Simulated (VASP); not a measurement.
# CaGdS2 (P4/mmm) in VASP: single point with PBEsol+U

Aim: the single point of CaGdS2 with PBEsol+U.

Everything below comes from runs of VASP 6.6.1. Logs are shortened: lines on timing, memory, paths and dates and some standing lists are left out, and cuts for length are marked.

## 1. The cell of the first run

Symmetry: P4/mmm, No. 123, tetragonal system. The conventional cell has a = 3.977 Å, b = 3.977 Å, c = 5.478 Å, α = 90.00°, β = 90.00°, γ = 90.00°. Ca (site symmetry 4/mmm) has 6 S at 2.74 to 2.81 Å within 3.6 Å. Gd (site symmetry 4/mmm) has 6 S at 2.74 to 2.81 Å within 3.6 Å. S (site symmetry 4/mmm) has 2 Ca at 2.74 Å and 4 Gd at 2.81 Å within 3.6 Å. Within 3.6 Å of S (site symmetry 4/mmm) lie 2 Gd at 2.74 Å and 4 Ca at 2.81 Å.

## 2. Single point, PBEsol+U, collinear spin, antiferromagnetic start

File INCAR:

```
SYSTEM = CaGdS2
PREC     = Accurate       ! precision mode
ENCUT    = 520            ! plane-wave cutoff, eV
EDIFF    = 1E-6           ! SCF threshold, eV
ISMEAR   = -1             ! smearing method
SIGMA    = 0.05           ! smearing width, eV
LREAL    = .False.        ! projectors in reciprocal space
LASPH    = .True.         ! aspherical terms in the spheres
NELM     = 150            ! most SCF steps
ALGO     = Normal         ! electronic algorithm
ISIF     = 2              ! what is computed and relaxed
LWAVE    = .False.        ! write WAVECAR
LCHARG   = .False.        ! write CHGCAR
ISPIN    = 2              ! spin polarisation
MAGMOM   = 0 0 7.76 -7.76 0 0 -0.02 0.02 ! initial moments
LORBIT   = 11             ! projections on sites
LMAXMIX  = 6              ! l up to which the mixer works
LDAU     = .True.         ! DFT+U
LDAUTYPE = 2            
LDAUL    = -1 3 -1        ! shell
LDAUU    = 0 6 0          ! U, eV
LDAUJ    = 0 0 0        
LDAUPRINT= 1            
GGA      = PS             ! functional
NBANDS   = 54             ! bands
KPAR     = 4
```

File KPOINTS:

```
Automatic mesh
0
Gamma
  8 4 6
  0 0 0
```

File POSCAR:

```
CaGdS2
1.0
    3.9774570000      0.0000000000      0.0000000000
    0.0000000000      7.9549140000      0.0000000000
    0.0000000000      0.0000000000      5.4778218300
Ca Gd S
2 2 4
Direct
    0.0000000000      0.0000000000      0.0000000000
    0.0000000000      0.5000000000      0.0000000000
    0.5000000000      0.2500000000      0.5000000000
    0.5000000000      0.7500000000      0.5000000000
    0.0000000000      0.0000000000      0.5000000000
    0.0000000000      0.5000000000      0.5000000000
    0.5000000000      0.2500000000      0.0000000000
    0.5000000000      0.7500000000      0.0000000000
```

Potentials or basis: VASP PAW PBE potentials, release 64 (Ca_sv, Gd, S).

Launch:

```sh
$ cat potpaw_PBE.64/Ca_sv/POTCAR potpaw_PBE.64/Gd/POTCAR potpaw_PBE.64/S/POTCAR > POTCAR
$ mpirun -np 4 vasp_std > vasp.out
```

OUTCAR:

```text
SYSTEM = CaGdS2
   PREC = Accurate
   ENCUT = 520
   EDIFF = 1E-6
   ISMEAR = -1
   LREAL = .False.
   LASPH = .True.
   NELM = 150
   ISIF = 2
   ISPIN = 2
   LORBIT = 11
   GGA = PS

 ion  position               nearest neighbor table
   1  0.000  0.000  0.000-   5 2.74   5 2.74   8 2.81   7 2.81   7 2.81   8 2.81
   2  0.000  0.500  0.000-   6 2.74   6 2.74   8 2.81   7 2.81   7 2.81   8 2.81
   3  0.500  0.250  0.500-   7 2.74   7 2.74   5 2.81   6 2.81   5 2.81   6 2.81
   4  0.500  0.750  0.500-   8 2.74   8 2.74   5 2.81   6 2.81   5 2.81   6 2.81
   5  0.000  0.000  0.500-   1 2.74   1 2.74   4 2.81   3 2.81   3 2.81   4 2.81
   6  0.000  0.500  0.500-   2 2.74   2 2.74   4 2.81   3 2.81   3 2.81   4 2.81
   7  0.500  0.250  0.000-   3 2.74   3 2.74   1 2.81   2 2.81   1 2.81   2 2.81
   8  0.500  0.750  0.000-   4 2.74   4 2.74   1 2.81   2 2.81   1 2.81   2 2.81

  LATTYP: Found a simple orthorhombic cell.
 ALAT       =     3.9774570000
 B/A-ratio  =     1.3772171088
 C/A-ratio  =     2.0000000000

  Lattice vectors:

 A1 = (  -3.9774570000,   0.0000000000,   0.0000000000)
 A2 = (   0.0000000000,   0.0000000000,   5.4778218300)
 A3 = (   0.0000000000,   7.9549140000,   0.0000000000)

Analysis of symmetry for initial positions (statically):
=====================================================================
 Subroutine PRICEL returns following result:

  LATTYP: Found a simple tetragonal cell.
 ALAT       =     3.9774570000
 C/A-ratio  =     1.3772171088
[... 12 lines left out ...]
 Subroutine GETGRP returns: Found  8 space group operations
 (whereof  8 operations were pure point group operations)
 out of a pool of  8 trial point group operations.

The static configuration has the point symmetry D_2h.

Analysis of symmetry for dynamics (positions and initial velocities):
=====================================================================
 Subroutine PRICEL returns following result:

  LATTYP: Found a simple tetragonal cell.
 ALAT       =     3.9774570000
 C/A-ratio  =     1.3772171088
[... 12 lines left out ...]
 Subroutine GETGRP returns: Found  8 space group operations
 (whereof  8 operations were pure point group operations)
 out of a pool of  8 trial point group operations.

The dynamic configuration has the point symmetry D_2h.

Analysis of structural, dynamic, and magnetic symmetry:
=====================================================================
 Subroutine PRICEL returns following result:

  LATTYP: Found a simple tetragonal cell.
 ALAT       =     3.9774570000
 C/A-ratio  =     1.3772171088
[... 12 lines left out ...]
 Subroutine GETGRP returns: Found  8 space group operations
 (whereof  8 operations were pure point group operations)
 out of a pool of  8 trial point group operations.

The overall configuration has the point symmetry D_2h.

 Subroutine INISYM returns: Found  8 space group operations
 (whereof  8 operations are pure point group operations),
 and found     2 'primitive' translations

----------------------------------------------------------------------------------------

                                     Primitive cell

  volume of cell :      86.6600

  direct lattice vectors                    reciprocal lattice vectors
     3.977457000  0.000000000  0.000000000     0.251416923  0.000000000  0.000000000
     0.000000000  3.977457000  0.000000000     0.000000000  0.251416923  0.000000000
     0.000000000  0.000000000  5.477821830     0.000000000  0.000000000  0.182554313

  length of vectors
     3.977457000  3.977457000  5.477821830     0.251416923  0.251416923  0.182554313

[... 171 lines left out ...]
 onsite density matrix

spin component  1

  0.0072  0.0000 -0.0020 -0.0000 -0.0000 -0.0000 -0.0000
  0.0000  0.0029  0.0000  0.0000  0.0000 -0.0000  0.0000
 -0.0020  0.0000  0.0045  0.0000  0.0000 -0.0000 -0.0000
 -0.0000  0.0000  0.0000  0.0090  0.0000  0.0001 -0.0000
 -0.0000  0.0000  0.0000  0.0000  0.0045 -0.0000  0.0020
 -0.0000 -0.0000 -0.0000  0.0001 -0.0000  0.0009  0.0000
 -0.0000  0.0000 -0.0000 -0.0000  0.0020  0.0000  0.0058

spin component  2

  0.9910  0.0000 -0.0007 -0.0000  0.0000  0.0000  0.0000
  0.0000  0.9904  0.0000 -0.0000  0.0000  0.0000 -0.0000
 -0.0007  0.0000  0.9911  0.0000 -0.0000  0.0000 -0.0000
 -0.0000 -0.0000  0.0000  0.9920 -0.0000 -0.0000  0.0000
  0.0000  0.0000 -0.0000 -0.0000  0.9911  0.0000  0.0007
  0.0000  0.0000  0.0000 -0.0000  0.0000  0.9899 -0.0000
  0.0000 -0.0000 -0.0000  0.0000  0.0007 -0.0000  0.9913

 occupancies and eigenvectors

  o =  0.0009  v =  0.0000  0.0000 -0.0000  0.0095  0.0000 -1.0000  0.0000  0.0000  0.0000  0.0000  0.0000  0.0000  0.0000  0.0000      0.0000  0.0000  0.0000  0.0000  0.0000  0.0000  0.0000  0.0000  0.0000  0.0000  0.0000  0.0000  0.0000  0.0000
  o =  0.0029  v =  0.0000 -1.0000  0.0000 -0.0000 -0.0000 -0.0000  0.0000  0.0000  0.0000  0.0000  0.0000  0.0000  0.0000  0.0000      0.0000  0.0000  0.0000  0.0000  0.0000  0.0000  0.0000  0.0000  0.0000  0.0000  0.0000  0.0000  0.0000  0.0000
  o =  0.0030  v =  0.0000  0.0000 -0.0000  0.0000 -0.8075  0.0000  0.5899  0.0000  0.0000  0.0000  0.0000  0.0000  0.0000  0.0000      0.0000  0.0000  0.0000  0.0000  0.0000  0.0000  0.0000  0.0000  0.0000  0.0000  0.0000  0.0000  0.0000  0.0000
  o =  0.0034  v = -0.4673  0.0000 -0.8841 -0.0000 -0.0000 -0.0000 -0.0000  0.0000  0.0000  0.0000  0.0000  0.0000  0.0000  0.0000      0.0000  0.0000  0.0000  0.0000  0.0000  0.0000  0.0000  0.0000  0.0000  0.0000  0.0000  0.0000  0.0000  0.0000
  o =  0.0072  v =  0.0000 -0.0000  0.0000 -0.0000 -0.5899  0.0000 -0.8075  0.0000  0.0000  0.0000  0.0000  0.0000  0.0000  0.0000      0.0000  0.0000  0.0000  0.0000  0.0000  0.0000  0.0000  0.0000  0.0000  0.0000  0.0000  0.0000  0.0000  0.0000
  o =  0.0083  v = -0.8841  0.0000  0.4673  0.0000  0.0000  0.0000  0.0000  0.0000  0.0000  0.0000  0.0000  0.0000  0.0000  0.0000      0.0000  0.0000  0.0000  0.0000  0.0000  0.0000  0.0000  0.0000  0.0000  0.0000  0.0000  0.0000  0.0000  0.0000
  o =  0.0090  v =  0.0000 -0.0000 -0.0000  1.0000 -0.0000  0.0095 -0.0000  0.0000  0.0000  0.0000  0.0000  0.0000  0.0000  0.0000      0.0000  0.0000  0.0000  0.0000  0.0000  0.0000  0.0000  0.0000  0.0000  0.0000  0.0000  0.0000  0.0000  0.0000
  o =  0.9899  v =  0.0000  0.0000  0.0000  0.0000  0.0000  0.0000  0.0000  0.0000  0.0000  0.0000 -0.0208  0.0000 -0.9998 -0.0000      0.0000  0.0000  0.0000  0.0000  0.0000  0.0000  0.0000  0.0000  0.0000  0.0000  0.0000  0.0000  0.0000  0.0000
  o =  0.9904  v =  0.0000  0.0000  0.0000  0.0000  0.0000  0.0000  0.0000  0.7394  0.0000  0.6733  0.0000  0.0000  0.0000 -0.0000      0.0000  0.0000  0.0000  0.0000  0.0000  0.0000  0.0000  0.0000  0.0000  0.0000  0.0000  0.0000  0.0000  0.0000
  o =  0.9904  v =  0.0000  0.0000  0.0000  0.0000  0.0000  0.0000  0.0000  0.0000 -1.0000  0.0000  0.0000  0.0000 -0.0000  0.0000      0.0000  0.0000  0.0000  0.0000  0.0000  0.0000  0.0000  0.0000  0.0000  0.0000  0.0000  0.0000  0.0000  0.0000
  o =  0.9905  v =  0.0000  0.0000  0.0000  0.0000  0.0000  0.0000  0.0000  0.0000 -0.0000  0.0000  0.0000 -0.7451 -0.0000  0.6670      0.0000  0.0000  0.0000  0.0000  0.0000  0.0000  0.0000  0.0000  0.0000  0.0000  0.0000  0.0000  0.0000  0.0000
  o =  0.9918  v =  0.0000  0.0000  0.0000  0.0000  0.0000  0.0000  0.0000  0.6733  0.0000 -0.7394  0.0000 -0.0000 -0.0000 -0.0000      0.0000  0.0000  0.0000  0.0000  0.0000  0.0000  0.0000  0.0000  0.0000  0.0000  0.0000  0.0000  0.0000  0.0000
  o =  0.9919  v =  0.0000  0.0000  0.0000  0.0000  0.0000  0.0000  0.0000 -0.0000 -0.0000  0.0000  0.0000 -0.6670 -0.0000 -0.7451      0.0000  0.0000  0.0000  0.0000  0.0000  0.0000  0.0000  0.0000  0.0000  0.0000  0.0000  0.0000  0.0000  0.0000
  o =  0.9920  v =  0.0000  0.0000  0.0000  0.0000  0.0000  0.0000  0.0000  0.0000 -0.0000 -0.0000 -0.9998 -0.0000  0.0208 -0.0000      0.0000  0.0000  0.0000  0.0000  0.0000  0.0000  0.0000  0.0000  0.0000  0.0000  0.0000  0.0000  0.0000  0.0000

 number of electron      80.0000008 magnetization      -0.0000000

 Free energy of the ion-electron system (eV)
  ---------------------------------------------------
  ext. energy  EPLUGINS =         0.00000000
  ---------------------------------------------------
  free energy    TOTEN  =       -62.29617106 eV

  energy without entropy =      -62.28189118  energy(sigma->0) =      -62.28903112

 E-fermi :   5.9759     XC(G=0): -10.3709

 val. band max:        5.9715308427   @ k =   0.2500   0.0000   0.3333
 cond. band min:       5.9886422288   @ k =   0.1250   0.5000   0.1667
 fundamental gap:      0.0171113861
 Fermi energy:         5.9758687374

 spin component 1

 k-point     1 :       0.0000    0.0000    0.0000
  band No.  band energies     occupation
      1     -40.1572      1.00000
      2     -36.9753      1.00000
      3     -35.1880      1.00000
      4     -35.1829      1.00000
      5     -17.6284      1.00000
      6     -17.6175      1.00000
[... 2633 lines left out ...]
     51       8.5777      0.00000
     52       8.6682      0.00000

 [... further k-points ...]

 [bands above 52 left out]

------------------------ aborting loop because EDIFF is reached ----------------------------------------

  FORCE on cell =-STRESS in cart. coord.  units (eV):
  Direction    XX          YY          ZZ          XY          YZ          ZX
  --------------------------------------------------------------------------------------
  -------------------------------------------------------------------------------------
  Total       -2.0916760     -2.0841447      3.0243837      0.0000000      0.0000000      0.0000000
  in kB      -19.3355312    -19.2659118     27.9575164      0.0000000      0.0000000      0.0000000
  external PRESSURE =      -3.5479756 kB  Pullay stress =       0.0000000 kB

 VOLUME and BASIS-vectors are now :
 -----------------------------------------------------------------------------
  energy-cutoff  :      520.00
  volume of cell :      173.32
      direct lattice vectors                 reciprocal lattice vectors
     3.977457000  0.000000000  0.000000000     0.251416923  0.000000000  0.000000000
     0.000000000  7.954914000  0.000000000     0.000000000  0.125708461  0.000000000
     0.000000000  0.000000000  5.477821830     0.000000000  0.000000000  0.182554313

 POSITION                                       TOTAL-FORCE (eV/Angst)
 -----------------------------------------------------------------------------------
      0.00000      0.00000      0.00000         0.000000      0.000000      0.000000
      0.00000      3.97746      0.00000         0.000000     -0.000000      0.000000
      1.98873      1.98873      2.73891        -0.000000     -0.000000      0.000000
      1.98873      5.96619      2.73891        -0.000000     -0.000000      0.000000
      0.00000      0.00000      2.73891         0.000000     -0.000000      0.000000
      0.00000      3.97746      2.73891         0.000000     -0.000000      0.000000
      1.98873      1.98873      0.00000         0.000000      0.000000      0.000000
      1.98873      5.96619      0.00000         0.000000      0.000000     -0.000000
 -----------------------------------------------------------------------------------
    total drift:                                0.000000      0.000000     -0.000000

  FREE ENERGIE OF THE ION-ELECTRON SYSTEM (eV)
  ---------------------------------------------------
  free  energy   TOTEN  =       -62.2961710607 eV

  energy  without entropy=      -62.2818911768  energy(sigma->0) =      -62.28903112

 total charge

# of ion       s       p       d       f       tot
--------------------------------------------------
    1        2.032   5.855   0.316   0.000   8.204
    2        2.032   5.855   0.316   0.000   8.204
    3        2.019   5.600   0.590   6.965  15.174
    4        2.019   5.600   0.590   6.965  15.174
    5        1.309   2.444   0.000   0.000   3.753
    6        1.309   2.444   0.000   0.000   3.753
    7        1.310   2.456   0.000   0.000   3.766
    8        1.310   2.456   0.000   0.000   3.766
--------------------------------------------------
tot         13.341  32.711   1.812  13.930  61.794

 magnetization (x)

# of ion       s       p       d       f       tot
--------------------------------------------------
    1        0.000   0.000   0.000   0.000   0.000
    2        0.000   0.000   0.000   0.000   0.000
    3       -0.005  -0.076   0.128   6.897   6.944
    4        0.005   0.076  -0.128  -6.897  -6.944
    5        0.000   0.000   0.000   0.000   0.000
    6        0.000   0.000   0.000   0.000   0.000
    7       -0.003  -0.022   0.000   0.000  -0.025
    8        0.003   0.022   0.000   0.000   0.025
--------------------------------------------------
tot          0.000   0.000   0.000   0.000   0.000
```

It took 7 min on 4 MPI ranks of AMD EPYC 9R45 (Zen 5), shared host; peak memory 0.91 GiB.

Results:

```yaml
Free_energy: -62.2962 eV
Pressure: -0.4 GPa
Band_gap_on_the_k_mesh: zero (filled and empty bands overlap)
Net_moment: 0.00 μB per cell
Site_moments: Ca +0.00; Gd +6.94, -6.94; S +0.00, -0.03, +0.03 (each value once) μB
Valence_electrons_inside_the_program's_atomic_spheres: Ca 8.20; Gd 15.17; S 3.75, 3.77 (each value once)
```

Levels at points of the mesh, in eV from the Fermi level:
Spin up:
| k point | band 38 | band 39 | band 40 | band 41 | band 42 | band 43 |
| --- | --- | --- | --- | --- | --- | --- |
| (0.00, 0.00, 0.00) | -2.99 | -2.92 | -1.74 | 0.44 | 0.45 | 1.11 |
| (0.50, 0.00, 0.00) | -3.66 | -3.42 | -1.54 | -1.53 | 1.54 | 1.73 |
| (0.00, 0.50, 0.00) | -3.41 | -3.36 | -0.41 | 0.15 | 0.47 | 0.64 |
| (0.50, 0.50, 0.00) | -3.79 | -3.70 | -0.66 | -0.50 | -0.21 | -0.13 |
| (0.00, 0.00, 0.50) | -3.61 | -3.61 | -1.37 | 0.25 | 1.37 | 1.83 |
| (0.50, 0.00, 0.50) | -4.21 | -4.19 | 1.26 | 1.26 | 1.72 | 1.79 |
| (0.00, 0.50, 0.50) | -3.95 | -3.91 | -0.24 | 0.43 | 1.18 | 1.34 |
| (0.50, 0.50, 0.50) | -4.22 | -4.21 | 1.32 | 1.50 | 1.72 | 1.90 |
Spin down:
```tsv
k point	band 37	band 38	band 39	band 40	band 41	band 42	band 43	band 44
(0.00, 0.00, 0.00)	-3.00	-2.99	-2.92	-1.74	0.44	0.45	1.11	1.14
(0.50, 0.00, 0.00)	-3.66	-3.66	-3.42	-1.54	-1.53	1.54	1.73	1.79
(0.00, 0.50, 0.00)	-3.60	-3.41	-3.36	-0.41	0.15	0.47	0.64	0.97
(0.50, 0.50, 0.00)	-4.01	-3.79	-3.70	-0.66	-0.50	-0.21	-0.13	2.30
(0.00, 0.00, 0.50)	-3.61	-3.61	-3.61	-1.37	0.25	1.37	1.83	1.86
(0.50, 0.00, 0.50)	-4.60	-4.21	-4.19	1.26	1.26	1.72	1.79	1.89
(0.00, 0.50, 0.50)	-4.05	-3.95	-3.91	-0.24	0.43	1.18	1.34	2.18
(0.50, 0.50, 0.50)	-4.58	-4.22	-4.21	1.32	1.50	1.72	1.90	2.07
```

Eigenvalues of the final occupation matrices:
| site | spin | trace | eigenvalues |
| --- | --- | --- | --- |
| site 3 f | 1 | 6.94 | 0.99 0.99 0.99 0.99 0.99 0.99 0.99 |
| site 3 f | 2 | 0.03 | 0.00 0.00 0.00 0.00 0.01 0.01 0.01 |
| site 4 f | 1 | 0.03 | 0.00 0.00 0.00 0.00 0.01 0.01 0.01 |
| site 4 f | 2 | 6.94 | 0.99 0.99 0.99 0.99 0.99 0.99 0.99 |

Caveat: the antiferromagnetic order is the one typed at the start, and another may lie lower; the PAW data sets were made with another functional, which shifts forces and pressure a little; spin-orbit coupling is left out, which moves the levels of the heavy elements.
